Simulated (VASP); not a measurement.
# TlS (Pm-3m) in VASP: notebook

TlS is run at these levels: r2SCAN; tasks: single point.

Program: VASP 6.6.1. These are calculated values, not measurements. Logs are shortened: lines on timing, memory, paths and dates and some standing lists are left out, and cuts for length are marked.

**1. The cell of the first run**

It takes space group Pm-3m (No. 221, cubic). Conventional cell: a = 3.522 Å, b = 3.522 Å, c = 3.522 Å, α = 90.00°, β = 90.00°, γ = 90.00°. Tl (site symmetry m-3m) has 8 S at 3.05 Å and 6 Tl at 3.52 Å within 4.0 Å. Within 4.0 Å of S (site symmetry m-3m) lie 8 Tl at 3.05 Å and 6 S at 3.52 Å.

**2. Single point, r2SCAN**

File POSCAR:

```
TlS
1.0
    3.5222340980      0.0000000000      0.0000000000
    0.0000000000      3.5222340980      0.0000000000
    0.0000000000      0.0000000000      3.5222340980
Tl S
1 1
Direct
    0.5000000000      0.5000000000      0.5000000000
    0.0000000000      0.0000000000      0.0000000000
```

File INCAR.step1:

```
ALGO = Normal
EDIFF = 1E-4
ENCUT = 520
GGA = PE
ISMEAR = 0
LASPH = T
LCHARG = F
LREAL = F
LWAVE = T
NBANDS = 16
NELM = 80
PREC = Accurate
SIGMA = 0.1
```

File INCAR.step2:

```
ALGO = Normal
EDIFF = 1E-6
ENCUT = 520
ISIF = 2
ISMEAR = 0
ISTART = 1
LASPH = T
LCHARG = F
LMIXTAU = T
LREAL = F
LWAVE = F
METAGGA = R2SCAN
NBANDS = 16
NELM = 80
PREC = Accurate
SIGMA = 0.1
```

File KPOINTS:

```
k-points
0
Gamma
  7 7 7
```

Potentials or basis: VASP PAW PBE potentials, release 64 (Tl_d, S).

The run is started by

```sh
$ cat potpaw_PBE.64/Tl_d/POTCAR potpaw_PBE.64/S/POTCAR > POTCAR
$ cp INCAR.step1 INCAR
$ mpirun -np 1 vasp_std > vasp.out
$ cp INCAR.step2 INCAR
$ mpirun -np 1 vasp_std > vasp.out
```

OUTCAR:

```text
EDIFF = 1E-6
   ENCUT = 520
   ISIF = 2
   ISMEAR = 0
   ISTART = 1
   LASPH = T
   LREAL = F
   METAGGA = R2SCAN
   NELM = 80
   PREC = Accurate

 ion  position               nearest neighbor table
   1  0.500  0.500  0.500-   2 3.05   2 3.05   2 3.05   2 3.05   2 3.05   2 3.05   2 3.05   2 3.05

   2  0.000  0.000  0.000-   1 3.05   1 3.05   1 3.05   1 3.05   1 3.05   1 3.05   1 3.05   1 3.05

  LATTYP: Found a simple cubic cell.
 ALAT       =     3.5222340980

  Lattice vectors:

 A1 = (   3.5222340980,   0.0000000000,   0.0000000000)
 A2 = (   0.0000000000,   3.5222340980,   0.0000000000)
 A3 = (   0.0000000000,   0.0000000000,   3.5222340980)

Analysis of symmetry for initial positions (statically):
=====================================================================
 Subroutine PRICEL returns:
 Original cell was already a primitive cell.

 Routine SETGRP: Setting up the symmetry group for a
 simple cubic supercell.

 Subroutine GETGRP returns: Found 48 space group operations
 (whereof 48 operations were pure point group operations)
 out of a pool of 48 trial point group operations.

The static configuration has the point symmetry O_h .

Analysis of symmetry for dynamics (positions and initial velocities):
=====================================================================
 Subroutine PRICEL returns:
 Original cell was already a primitive cell.

 Routine SETGRP: Setting up the symmetry group for a
 simple cubic supercell.

 Subroutine GETGRP returns: Found 48 space group operations
 (whereof 48 operations were pure point group operations)
 out of a pool of 48 trial point group operations.

The dynamic configuration has the point symmetry O_h .

 Subroutine INISYM returns: Found 48 space group operations
 (whereof 48 operations are pure point group operations),
 and found     1 'primitive' translations

----------------------------------------------------------------------------------------

                                     Primitive cell

  volume of cell :      43.6973

  direct lattice vectors                    reciprocal lattice vectors
     3.522234098  0.000000000  0.000000000     0.283910715  0.000000000  0.000000000
     0.000000000  3.522234098  0.000000000     0.000000000  0.283910715  0.000000000
     0.000000000  0.000000000  3.522234098     0.000000000  0.000000000  0.283910715

  length of vectors
     3.522234098  3.522234098  3.522234098     0.283910715  0.283910715  0.283910715

[... 74 lines left out ...]
   NELM   =     80;   NELMIN=  2; NELMDL=  0     # of ELM steps
   EDIFF  = 0.1E-05   stopping-criterion for ELM
   LREAL  =      F    real-space projection
   EDIFFG = 0.1E-04   stopping-criterion for IOM
   NSW    =      0    number of steps for IOM
   IBRION =     -1    ionic relax: 0-MD 1-quasi-New 2-CG
   NFREE  =      0    steps in history (QN), initial steepest desc. (CG)
   ISIF   =      2    stress and relaxation
   ISYM   =      2    0-nonsym 1-usesym 2-fastsym
   POTIM  = 0.5000    time-step for ionic-motion
   TEBEG  =    0.0;   TEEND  =   0.0 temperature during run
   PSTRESS=    0.0 pullay stress
   NELECT =      19.0000    total number of electrons
   NUPDOWN=      -1.0000    fix difference up-down
   EMIN   =  10.00;   EMAX   =-10.00  energy-range for DOS
   EFERMI =   0.00;   METHOD = LEGACY
   ISMEAR =     0;   SIGMA  =   0.10  broadening in eV -4-tet -1-fermi 0-gaus
   EFERMI_NEDOS =   21; number of points for ismear=-14 and -15
   IALGO  =     38    algorithm
   IMIX   =      4    mixing-type and parameters
     AMIX     =   0.40;   BMIX     =  1.00
     AMIX_MAG =   1.60;   BMIX_MAG =  1.00
  volume/ion in A,a.u.               =      21.85       147.44
  Fermi-wavevector in a.u.,A,eV,Ry     =   1.240246  2.343725 20.928618  1.538210
  Thomas-Fermi vector in A             =   2.374695
   LORBIT       =      0    0 simple, 1 ext, 2 COOP (PROOUT), +10 PAW based schemes
   METAGGA = R2SCAN    functional components
   LHFCALC =     F    Hartree Fock is set to
   AEXX    =    0.0000 exact exchange contribution
   IVDW    =     0    specifies the selected vdW correction
   LEPSILON=     F    determine dielectric tensor
   LRPA    =     F    only Hartree local field effects (RPA)
 non-spin polarized calculation
 Gauss-broadening in eV      SIGMA  =   0.10
  energy-cutoff  :      520.00
  volume of cell :       43.70
 maximum number of plane-waves:      1189
 NGX is ok and might be reduce to    28
   NGX = 13   NGY = 13   NGZ = 13

 number of electron      19.0000003 magnetization

 Free energy of the ion-electron system (eV)
  ---------------------------------------------------
  ext. energy  EPLUGINS =         0.00000000
  ---------------------------------------------------
  free energy    TOTEN  =       -61.26030685 eV

  energy without entropy =      -61.25577676  energy(sigma->0) =      -61.25804181

 E-fermi :   5.8707     XC(G=0): -11.1520

 val. band max:        5.8536329847   @ k =   0.2857   0.2857   0.2857
 cond. band min:       6.0562792773   @ k =   0.2857   0.0000   0.0000
 fundamental gap:      0.2026462925
 Fermi energy:         5.8706599298

 k-point     1 :       0.0000    0.0000    0.0000
  band No.  band energies     occupation
      1      -7.7485      2.00000
      2      -5.4224      2.00000
      3      -5.4224      2.00000
      4      -4.9388      2.00000
      5      -4.9388      2.00000
      6      -4.9388      2.00000
[... 357 lines left out ...]
      3      -5.3622      2.00000
      4      -4.8937      2.00000
      5      -4.8085      2.00000
      6      -4.8085      2.00000
[... 8 lines left out ...]
     15      21.5348      0.00000
     16      21.7111      0.00000

------------------------ aborting loop because EDIFF is reached ----------------------------------------

  FORCE on cell =-STRESS in cart. coord.  units (eV):
  Direction    XX          YY          ZZ          XY          YZ          ZX
  --------------------------------------------------------------------------------------
  -------------------------------------------------------------------------------------
  Total        0.5752651      0.5752651      0.5752651     -0.0000000      0.0000000      0.0000000
  in kB       21.0922996     21.0922996     21.0922996     -0.0000000      0.0000000      0.0000000
  external PRESSURE =      21.0922996 kB  Pullay stress =       0.0000000 kB

 VOLUME and BASIS-vectors are now :
 -----------------------------------------------------------------------------
  energy-cutoff  :      520.00
  volume of cell :       43.70
      direct lattice vectors                 reciprocal lattice vectors
     3.522234098  0.000000000  0.000000000     0.283910715  0.000000000  0.000000000
     0.000000000  3.522234098  0.000000000     0.000000000  0.283910715  0.000000000
     0.000000000  0.000000000  3.522234098     0.000000000  0.000000000  0.283910715

 POSITION                                       TOTAL-FORCE (eV/Angst)
 -----------------------------------------------------------------------------------
      1.76112      1.76112      1.76112         0.000000      0.000000      0.000000
      0.00000      0.00000      0.00000         0.000000      0.000000      0.000000
 -----------------------------------------------------------------------------------
    total drift:                                0.000000      0.000000      0.000000

  FREE ENERGIE OF THE ION-ELECTRON SYSTEM (eV)
  ---------------------------------------------------
  free  energy   TOTEN  =       -61.2603068515 eV

  energy  without entropy=      -61.2557767599  energy(sigma->0) =      -61.25804181
```

OUTCAR.step1:

```text
EDIFF = 1E-4
   ENCUT = 520
   GGA = PE
   ISMEAR = 0
   LASPH = T
[... 595 lines left out ...]
 -----------------------------------------------------------------------------------
      1.76112      1.76112      1.76112         0.000000      0.000000      0.000000
      0.00000      0.00000      0.00000         0.000000      0.000000      0.000000
 -----------------------------------------------------------------------------------
    total drift:                                0.000000      0.000000      0.000000

  FREE ENERGIE OF THE ION-ELECTRON SYSTEM (eV)
  ---------------------------------------------------
  free  energy   TOTEN  =        -6.2300614761 eV

  energy  without entropy=       -6.2231461975  energy(sigma->0) =       -6.22660384
```

OSZICAR.step1:

```text
N       E                     dE             d eps       ncg     rms          rms(c)
DAV:   1     0.807425925245E+02    0.80743E+02   -0.93208E+03   640   0.104E+03
DAV:   2    -0.471227715203E+01   -0.85455E+02   -0.83086E+02   832   0.232E+02
DAV:   3    -0.656453337134E+01   -0.18523E+01   -0.18473E+01   784   0.299E+01
DAV:   4    -0.657247127095E+01   -0.79379E-02   -0.79374E-02   840   0.240E+00
DAV:   5    -0.657255971425E+01   -0.88443E-04   -0.88443E-04   752   0.242E-01    0.616E+00
DAV:   6    -0.624207429396E+01    0.33049E+00   -0.52399E-01   712   0.578E+00    0.460E+00
DAV:   7    -0.623238729885E+01    0.96870E-02   -0.90501E-02   816   0.199E+00    0.237E+00
DAV:   8    -0.623075135542E+01    0.16359E-02   -0.15417E-02   704   0.106E+00    0.185E-01
DAV:   9    -0.623003380809E+01    0.71755E-03   -0.24706E-03   720   0.460E-01    0.481E-02
DAV:  10    -0.623006147608E+01   -0.27668E-04   -0.20588E-04   704   0.955E-02
   1 F= -.62300615E+01 E0= -.62266038E+01  d E =-.691528E-02
```

Run time: 81 s. Hardware: 1 thread of Intel Xeon 8259CL, shared host; peak memory 0.17 GiB.

Results:

| Property | Result |
| --- | --- |
| Free energy | -61.2603 eV |
| Pressure | 2.1 GPa |
| Band gap on the k mesh | zero (an odd number of electrons rules out a gap without spin polarisation) |

Levels at points of the mesh, in eV from the Fermi level:
```tsv
k point	band 7	band 8	band 9	band 10	band 11	band 12
(0.00, 0.00, 0.00)	-3.88	-1.26	-1.26	-1.26	7.30	7.30
```

Caveat: the PAW data sets were made with another functional, which shifts forces and pressure a little; spin-orbit coupling is left out, which moves the levels of the heavy elements.

**3. Single point, r2SCAN**

This run uses another cell than the first one, of 22.31 Å³/atom.

File POSCAR:

```
TlS
1.0
    3.5470393808      0.0000000000      0.0000000000
    0.0000000000      3.5470393808      0.0000000000
    0.0000000000      0.0000000000      3.5470393808
Tl S
1 1
Direct
    0.5000000000      0.5000000000      0.5000000000
    0.0000000000      0.0000000000      0.0000000000
```

File INCAR.step1:

```
PREC = Accurate
ENCUT = 520
ISMEAR = 0
SIGMA = 0.1
LREAL = False
LASPH = True
NELM = 80
NBANDS = 16
GGA = PE
ALGO = Normal
EDIFF = 1E-4
LWAVE = True
LCHARG = False
```

File INCAR.step2:

```
PREC = Accurate
ENCUT = 520
EDIFF = 1E-7
ISMEAR = 0
SIGMA = 0.1
LREAL = False
LASPH = True
NELM = 80
ALGO = Normal
ISIF = 2
LWAVE = False
LCHARG = True
METAGGA = R2SCAN
LMIXTAU = True
LELF = True
LVHAR = True
NBANDS = 16
ISTART = 1
```

File KPOINTS:

```
Automatic mesh
0
Gamma
  7 7 7
```

Potentials or basis: VASP PAW PBE potentials, release 64 (Tl_d, S).

The run is started by

```sh
$ cat potpaw_PBE.64/Tl_d/POTCAR potpaw_PBE.64/S/POTCAR > POTCAR
$ cp INCAR.step1 INCAR
$ mpirun -np 1 vasp_std > vasp.out
$ cp INCAR.step2 INCAR
$ mpirun -np 1 vasp_std > vasp.out
```

Wall time 62 s (1 thread of Intel Xeon 8259CL, shared host); peak memory 0.17 GiB.

Results (log left out):

```
Free energy            : -61.2693 eV
Pressure               : 0.9 GPa
Band gap on the k mesh : zero (an odd number of electrons rules out a gap without spin polarisation)
```

Levels at points of the mesh, in eV from the Fermi level:
| k point | band 5 | band 6 | band 7 | band 8 | band 9 | band 10 | band 11 | band 12 | band 13 | band 14 |
| --- | --- | --- | --- | --- | --- | --- | --- | --- | --- | --- |
| (0.00, 0.00, 0.00) | -10.78 | -10.78 | -3.93 | -1.21 | -1.21 | -1.21 | 7.33 | 7.33 | 10.09 | 10.09 |

Caveat: the PAW data sets were made with another functional, which shifts forces and pressure a little; spin-orbit coupling is left out, which moves the levels of the heavy elements.

**4. Single point, r2SCAN**

This run uses another cell than the first one, of 22.78 Å³/atom.

File POSCAR:

```
TlS
1.0
    3.5715024944      0.0000000000      0.0000000000
    0.0000000000      3.5715024944      0.0000000000
    0.0000000000      0.0000000000      3.5715024944
Tl S
1 1
Direct
    0.5000000000      0.5000000000      0.5000000000
    0.0000000000      0.0000000000      0.0000000000
```

File INCAR.step1:

```
  PREC = Accurate
  ENCUT = 520
  ISMEAR = 0
  SIGMA = 0.1
  LREAL = False
  LASPH = True
  NELM = 80
  NBANDS = 16
  GGA = PE
  ALGO = Normal
  EDIFF = 1E-4
  LWAVE = True
  LCHARG = False
```

File INCAR.step2:

```
  PREC = Accurate
  ENCUT = 520
  EDIFF = 1E-7
  ISMEAR = 0
  SIGMA = 0.1
  LREAL = False
  LASPH = True
  NELM = 80
  ALGO = Normal
  ISIF = 2
  LWAVE = False
  LCHARG = False
  METAGGA = R2SCAN
  LMIXTAU = True
  NBANDS = 16
  ISTART = 1
```

File KPOINTS:

```
regular mesh
0
Gamma
  7 7 7
```

The run is started by

```sh
$ cat potpaw_PBE.64/Tl_d/POTCAR potpaw_PBE.64/S/POTCAR > POTCAR
$ cp INCAR.step1 INCAR
$ mpirun -np 1 vasp_std > vasp.out
$ cp INCAR.step2 INCAR
$ mpirun -np 1 vasp_std > vasp.out
```

Run time: 69 s. Hardware: 1 thread of Intel Xeon 8259CL, shared host; peak memory 0.17 GiB.

Results (log left out):

```
Free energy            : -61.2714 eV
Pressure               : -0.2 GPa
Band gap on the k mesh : zero (an odd number of electrons rules out a gap without spin polarisation)
```

Levels at points of the mesh, in eV from the Fermi level:
```csv
k point,band 6,band 7,band 8,band 9,band 10,band 11,band 12,band 13
"(0.00, 0.00, 0.00)",-10.76,-3.98,-1.16,-1.16,-1.16,7.34,7.34,9.92
```

Caveat: the PAW data sets were made with another functional, which shifts forces and pressure a little; spin-orbit coupling is left out, which moves the levels of the heavy elements.

(Part 1 of 2 ends here.)
